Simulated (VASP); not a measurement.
# SrFeO3 (Pm-3m) in VASP: settings compared

The runs below take SrFeO3 through electric field gradients, with LDA+U, PBEsol, PBEsol+U.

Program: VASP 6.6.1. These are calculated values, not measurements. Logs are shortened: lines on timing, memory, paths and dates and some standing lists are left out, and cuts for length are marked.

### 1 The cell of the first run

It takes space group Pm-3m (No. 221, cubic). Conventional cell: a = 3.829 Å, b = 3.829 Å, c = 3.829 Å, α = 90.00°, β = 90.00°, γ = 90.00°. Within 3.6 Å of Sr (site symmetry m-3m) lie 12 O at 2.71 Å and 8 Fe at 3.32 Å. Fe (site symmetry m-3m) has 6 O at 1.91 Å within 2.5 Å. Within 2.5 Å of O (site symmetry 4/mmm) lie 2 Fe at 1.91 Å.

### 2 Electric field gradients, LDA+U, collinear spin, ferromagnetic start

INCAR reads:

```
PREC = Accurate
ENCUT = 520
EDIFF = 1E-8
ISMEAR = -1
SIGMA = 0.05
LREAL = False
LASPH = True
NELM = 200
ALGO = Normal
ISIF = 2
LWAVE = False
LCHARG = False
ISPIN = 2
MAGMOM = 0 4 0 0 0
LORBIT = 11
LMAXMIX = 4
LDAU = True
LDAUTYPE = 2
LDAUL = -1 2 -1
LDAUU = 0 4 0
LDAUJ = 0 0 0
LDAUPRINT = 1
LEFG = True
NBANDS = 30
GGA_COMPAT = False
```

KPOINTS reads:

```
Automatic mesh
0
Gamma
  9 9 9
```

POSCAR reads:

```
SrFeO3
1.0
    3.8288137933      0.0000000000      0.0000000000
    0.0000000000      3.8288137933      0.0000000000
    0.0000000000      0.0000000000      3.8288137933
Sr Fe O
1 1 3
Direct
    0.0000000000      0.0000000000      0.0000000000
    0.5000000000      0.5000000000      0.5000000000
    0.0000000000      0.5000000000      0.5000000000
    0.5000000000      0.0000000000      0.5000000000
    0.5000000000      0.5000000000      0.0000000000
```

Potentials or basis: VASP PAW LDA potentials, release 64 (Sr_sv, Fe, O).

On the command line:

```console
> cat potpaw_LDA.64/Sr_sv/POTCAR potpaw_LDA.64/Fe/POTCAR potpaw_LDA.64/O/POTCAR > POTCAR
> mpirun -np 1 vasp_std > vasp.out
```

OUTCAR:

```text
PREC = Accurate
   ENCUT = 520
   EDIFF = 1E-8
   ISMEAR = -1
   LREAL = False
   LASPH = True
   NELM = 200
   ISIF = 2
   ISPIN = 2
   LORBIT = 11

 ion  position               nearest neighbor table
   1  0.000  0.000  0.000-   3 2.71   4 2.71   5 2.71   3 2.71   4 2.71   3 2.71   5 2.71   3 2.71
                             4 2.71   5 2.71   4 2.71   5 2.71   2 3.32   2 3.32   2 3.32   2 3.32
   2  0.500  0.500  0.500-   3 1.91   4 1.91   5 1.91   5 1.91   4 1.91   3 1.91   1 3.32   1 3.32
                             1 3.32   1 3.32   1 3.32   1 3.32   1 3.32   1 3.32
   3  0.000  0.500  0.500-   2 1.91   2 1.91   1 2.71   1 2.71   1 2.71   1 2.71
   4  0.500  0.000  0.500-   2 1.91   2 1.91   1 2.71   1 2.71   1 2.71   1 2.71
   5  0.500  0.500  0.000-   2 1.91   2 1.91   1 2.71   1 2.71   1 2.71   1 2.71

  LATTYP: Found a simple cubic cell.
 ALAT       =     3.8288137933

  Lattice vectors:

 A1 = (   3.8288137933,   0.0000000000,   0.0000000000)
 A2 = (   0.0000000000,   3.8288137933,   0.0000000000)
 A3 = (   0.0000000000,   0.0000000000,   3.8288137933)

Analysis of symmetry for initial positions (statically):
=====================================================================
 Subroutine PRICEL returns:
 Original cell was already a primitive cell.

 Routine SETGRP: Setting up the symmetry group for a
 simple cubic supercell.

 Subroutine GETGRP returns: Found 48 space group operations
 (whereof 48 operations were pure point group operations)
 out of a pool of 48 trial point group operations.

The static configuration has the point symmetry O_h .

Analysis of symmetry for dynamics (positions and initial velocities):
=====================================================================
 Subroutine PRICEL returns:
 Original cell was already a primitive cell.

 Routine SETGRP: Setting up the symmetry group for a
 simple cubic supercell.

 Subroutine GETGRP returns: Found 48 space group operations
 (whereof 48 operations were pure point group operations)
 out of a pool of 48 trial point group operations.

The dynamic configuration has the point symmetry O_h .

Analysis of structural, dynamic, and magnetic symmetry:
=====================================================================
 Subroutine PRICEL returns:
 Original cell was already a primitive cell.

 Routine SETGRP: Setting up the symmetry group for a
 simple cubic supercell.

 Subroutine GETGRP returns: Found 48 space group operations
 (whereof 48 operations were pure point group operations)
 out of a pool of 48 trial point group operations.

The overall configuration has the point symmetry O_h .

 Subroutine INISYM returns: Found 48 space group operations
 (whereof 48 operations are pure point group operations),
 and found     1 'primitive' translations

----------------------------------------------------------------------------------------

                                     Primitive cell

  volume of cell :      56.1297

  direct lattice vectors                    reciprocal lattice vectors
     3.828813793  0.000000000  0.000000000     0.261177496  0.000000000  0.000000000
     0.000000000  3.828813793  0.000000000     0.000000000  0.261177496  0.000000000
     0.000000000  0.000000000  3.828813793     0.000000000  0.000000000  0.261177496

  length of vectors
     3.828813793  3.828813793  3.828813793     0.261177496  0.261177496  0.261177496

  position of ions in fractional coordinates (direct lattice)
     0.000000000  0.000000000  0.000000000
     0.500000000  0.500000000  0.500000000
     0.000000000  0.500000000  0.500000000
     0.500000000  0.000000000  0.500000000
     0.500000000  0.500000000  0.000000000

  ion indices of the primitive-cell ions
   primitive index   ion index
                 1           1
                 2           2
                 3           3
                 4           4
                 5           5

----------------------------------------------------------------------------------------

 KPOINTS: Automatic mesh

Automatic generation of k-mesh.
 Grid dimensions read from file:
[... 92 lines left out ...]
   U (eV)           for each species LDAUU =   0.0  4.0  0.0
   J (eV)           for each species LDAUJ =   0.0  0.0  0.0
   GGA     = CA    functional components
   LHFCALC =     F    Hartree Fock is set to
   AEXX    =    0.0000 exact exchange contribution
   IVDW    =     0    specifies the selected vdW correction
   LEPSILON=     F    determine dielectric tensor
   LRPA    =     F    only Hartree local field effects (RPA)
 spin polarized calculation
  energy-cutoff  :      520.00
  volume of cell :       56.13
 maximum number of plane-waves:      1525
   NGX = 15   NGY = 15   NGZ = 15

atom =   2  type =  2  l = 2

 onsite density matrix

spin component  1

  0.9914 -0.0000  0.0000 -0.0000  0.0000
 -0.0000  0.9914  0.0000 -0.0000  0.0000
  0.0000  0.0000  0.9056 -0.0000  0.0000
 -0.0000 -0.0000 -0.0000  0.9914 -0.0000
  0.0000  0.0000  0.0000 -0.0000  0.9056

spin component  2

  0.1750  0.0000 -0.0000  0.0000 -0.0000
  0.0000  0.1750 -0.0000  0.0000 -0.0000
 -0.0000 -0.0000  0.3475  0.0000 -0.0000
  0.0000  0.0000  0.0000  0.1750  0.0000
 -0.0000 -0.0000 -0.0000  0.0000  0.3475

 occupancies and eigenvectors

  o =  0.1750  v =  0.0000  0.0000  0.0000  0.0000  0.0000  0.0000  0.9992  0.0000 -0.0396 -0.0000      0.0000  0.0000  0.0000  0.0000  0.0000  0.0000  0.0000  0.0000  0.0000  0.0000
  o =  0.1750  v =  0.0000  0.0000  0.0000  0.0000  0.0000  0.0000 -0.0396  0.0000 -0.9992  0.0000      0.0000  0.0000  0.0000  0.0000  0.0000  0.0000  0.0000  0.0000  0.0000  0.0000
  o =  0.1750  v =  0.0000  0.0000  0.0000  0.0000  0.0000  1.0000  0.0000  0.0000  0.0000  0.0000      0.0000  0.0000  0.0000  0.0000  0.0000  0.0000  0.0000  0.0000  0.0000  0.0000
  o =  0.3475  v =  0.0000  0.0000  0.0000  0.0000  0.0000  0.0000 -0.0000  0.9996 -0.0000  0.0285      0.0000  0.0000  0.0000  0.0000  0.0000  0.0000  0.0000  0.0000  0.0000  0.0000
  o =  0.3475  v =  0.0000  0.0000  0.0000  0.0000  0.0000  0.0000 -0.0000  0.0285  0.0000 -0.9996      0.0000  0.0000  0.0000  0.0000  0.0000  0.0000  0.0000  0.0000  0.0000  0.0000
  o =  0.9056  v =  0.0000  0.0000 -0.9974  0.0000  0.0724  0.0000  0.0000  0.0000  0.0000  0.0000      0.0000  0.0000  0.0000  0.0000  0.0000  0.0000  0.0000  0.0000  0.0000  0.0000
  o =  0.9056  v =  0.0000  0.0000 -0.0724 -0.0000 -0.9974  0.0000  0.0000  0.0000  0.0000  0.0000      0.0000  0.0000  0.0000  0.0000  0.0000  0.0000  0.0000  0.0000  0.0000  0.0000
  o =  0.9914  v =  0.0000 -0.0697  0.0000  0.9976 -0.0000  0.0000  0.0000  0.0000  0.0000  0.0000      0.0000  0.0000  0.0000  0.0000  0.0000  0.0000  0.0000  0.0000  0.0000  0.0000
  o =  0.9914  v =  1.0000  0.0000  0.0000  0.0000  0.0000  0.0000  0.0000  0.0000  0.0000  0.0000      0.0000  0.0000  0.0000  0.0000  0.0000  0.0000  0.0000  0.0000  0.0000  0.0000
  o =  0.9914  v =  0.0000 -0.9976 -0.0000 -0.0697 -0.0000  0.0000  0.0000  0.0000  0.0000  0.0000      0.0000  0.0000  0.0000  0.0000  0.0000  0.0000  0.0000  0.0000  0.0000  0.0000

 number of electron      35.9999967 magnetization       4.0089077

 Free energy of the ion-electron system (eV)
  ---------------------------------------------------
  ext. energy  EPLUGINS =         0.00000000
  ---------------------------------------------------
  free energy    TOTEN  =       -36.01639402 eV

  energy without entropy =      -36.00767434  energy(sigma->0) =      -36.01203418

 E-fermi :   3.2648     XC(G=0): -11.9842

 val. band max:        3.2140467539   @ k =   0.3333   0.1111   0.1111
 cond. band min:       3.2913467071   @ k =   0.2222   0.2222   0.2222
 fundamental gap:      0.0772999532
 Fermi energy:         3.2648131609

 spin component 1

 k-point     1 :       0.0000    0.0000    0.0000
  band No.  band energies     occupation
      1     -29.0663      1.00000
      2     -14.9229      1.00000
      3     -13.5326      1.00000
      4     -13.5326      1.00000
      5     -11.2011      1.00000
      6     -11.2011      1.00000
[... 1577 lines left out ...]
     29      17.1587      0.00000
     30      17.7416      0.00000

 [... further k-points ...]

------------------------ aborting loop because EDIFF is reached ----------------------------------------

  FORCE on cell =-STRESS in cart. coord.  units (eV):
  Direction    XX          YY          ZZ          XY          YZ          ZX
  --------------------------------------------------------------------------------------
  -------------------------------------------------------------------------------------
  Total       -2.2046032     -2.2046032     -2.2046032      0.0000000      0.0000000      0.0000000
  in kB      -62.9286305    -62.9286305    -62.9286305      0.0000000      0.0000000      0.0000000
  external PRESSURE =     -62.9286305 kB  Pullay stress =       0.0000000 kB

 VOLUME and BASIS-vectors are now :
 -----------------------------------------------------------------------------
  energy-cutoff  :      520.00
  volume of cell :       56.13
      direct lattice vectors                 reciprocal lattice vectors
     3.828813793  0.000000000  0.000000000     0.261177496  0.000000000  0.000000000
     0.000000000  3.828813793  0.000000000     0.000000000  0.261177496  0.000000000
     0.000000000  0.000000000  3.828813793     0.000000000  0.000000000  0.261177496

 POSITION                                       TOTAL-FORCE (eV/Angst)
 -----------------------------------------------------------------------------------
      0.00000      0.00000      0.00000         0.000000      0.000000      0.000000
      1.91441      1.91441      1.91441         0.000000      0.000000      0.000000
      0.00000      1.91441      1.91441         0.000000      0.000000      0.000000
      1.91441      0.00000      1.91441         0.000000      0.000000      0.000000
      1.91441      1.91441      0.00000         0.000000      0.000000      0.000000
 -----------------------------------------------------------------------------------
    total drift:                                0.000000      0.000000      0.000000

  FREE ENERGIE OF THE ION-ELECTRON SYSTEM (eV)
  ---------------------------------------------------
  free  energy   TOTEN  =       -36.0163940189 eV

  energy  without entropy=      -36.0076743366  energy(sigma->0) =      -36.01203418

 Electric field gradients (V/A^2)
---------------------------------------------------------------------
 ion       V_xx      V_yy      V_zz      V_xy      V_xz      V_yz
---------------------------------------------------------------------
   1      -0.000    -0.000     0.000    -0.000     0.000    -0.000
   2       0.000     0.000     0.000     0.000    -0.000     0.000
   3     116.310   -58.155   -58.155     0.000    -0.000    -0.000
   4     -58.155   116.310   -58.155     0.000    -0.000    -0.000
   5     -58.155   -58.155   116.310    -0.000    -0.000     0.000
---------------------------------------------------------------------

 Electric field gradients after diagonalization (V/A^2)
 (convention: |V_zz| > |V_xx| > |V_yy|)
----------------------------------------------------------------------
 ion       V_xx      V_yy      V_zz     asymmetry (V_yy - V_xx)/ V_zz
----------------------------------------------------------------------
   1       0.000    -0.000    -0.000       0.735
   2       0.000     0.000     0.000      -0.192
   3     -58.155   -58.155   116.310       0.000
   4     -58.155   -58.155   116.310       0.000
   5     -58.155   -58.155   116.310       0.000
----------------------------------------------------------------------

           NMR quadrupolar parameters

 Cq : quadrupolar parameter    Cq=e*Q*V_zz/h
 eta: asymmetry parameters     (V_yy - V_xx)/ V_zz
 Q  : nuclear electric quadrupole moment in mb (millibarn)
----------------------------------------------------------------------
 ion       Cq(MHz)       eta       Q (mb)
----------------------------------------------------------------------
   1      -0.000       0.735       1.000
   2       0.000      -0.192       1.000
   3       0.281       0.000       1.000
   4       0.281       0.000       1.000
   5       0.281       0.000       1.000
----------------------------------------------------------------------

 total charge

# of ion       s       p       d       tot
------------------------------------------
    1        2.000   5.792   0.226   8.018
    2        0.448   0.725   5.972   7.145
    3        1.556   3.419   0.000   4.976
    4        1.556   3.419   0.000   4.976
    5        1.556   3.419   0.000   4.976
--------------------------------------------------
tot          7.117  16.774   6.198  30.089

 magnetization (x)

# of ion       s       p       d       tot
------------------------------------------
    1        0.001   0.003   0.006   0.011
    2        0.022   0.025   3.563   3.610
    3        0.011   0.083   0.000   0.094
    4        0.011   0.083   0.000   0.094
    5        0.011   0.083   0.000   0.094
--------------------------------------------------
tot          0.057   0.278   3.569   3.903
```

It took 2.8 min on 1 thread of Oxide Virtual Turin-like, shared host; peak memory 0.18 GiB.

Results:

| Property | Result |
| --- | --- |
| Free energy | -36.0164 eV |
| Pressure | -6.3 GPa |
| Band gap on the k mesh | zero (filled and empty bands overlap) |
| Net moment | 4.01 μB per cell |
| Site moments | Sr +0.01; Fe +3.61; O +0.09 μB |
| Largest electric field gradient by atom | Sr +0.0; Fe +0.0; O +116.3 V/Å² |
| Valence electrons inside the program's atomic spheres | Sr 8.02; Fe 7.14; O 4.98 |

Electric field gradients, principal values (V/Å²):
```tsv
atom	least	middle	greatest (by size)
1 Sr	0.000	0.000	0.000
2 Fe	0.000	0.000	0.000
3 O	-58.155	-58.155	116.310
4 O	-58.155	-58.155	116.310
5 O	-58.155	-58.155	116.310
```

Eigenvalues of the final occupation matrices:
| site | spin | trace | eigenvalues |
| --- | --- | --- | --- |
| site 2 d | 1 | 4.79 | 0.91 0.91 0.99 0.99 0.99 |
| site 2 d | 2 | 1.22 | 0.17 0.17 0.17 0.35 0.35 |

Caveat: the cell stands under tension; without QUAD_EFG the Cq values of the log hold for a quadrupole moment of 1 mb, not for the nuclei; a cell with one magnetic atom can't hold antiferromagnetic order, which such compounds often take. The state reached can hang on the start; a lower one may exist.

(Continued in part 2 of 2.)

The gap in the log of VASP goes by the Fermi energy; the results here count the filled bands.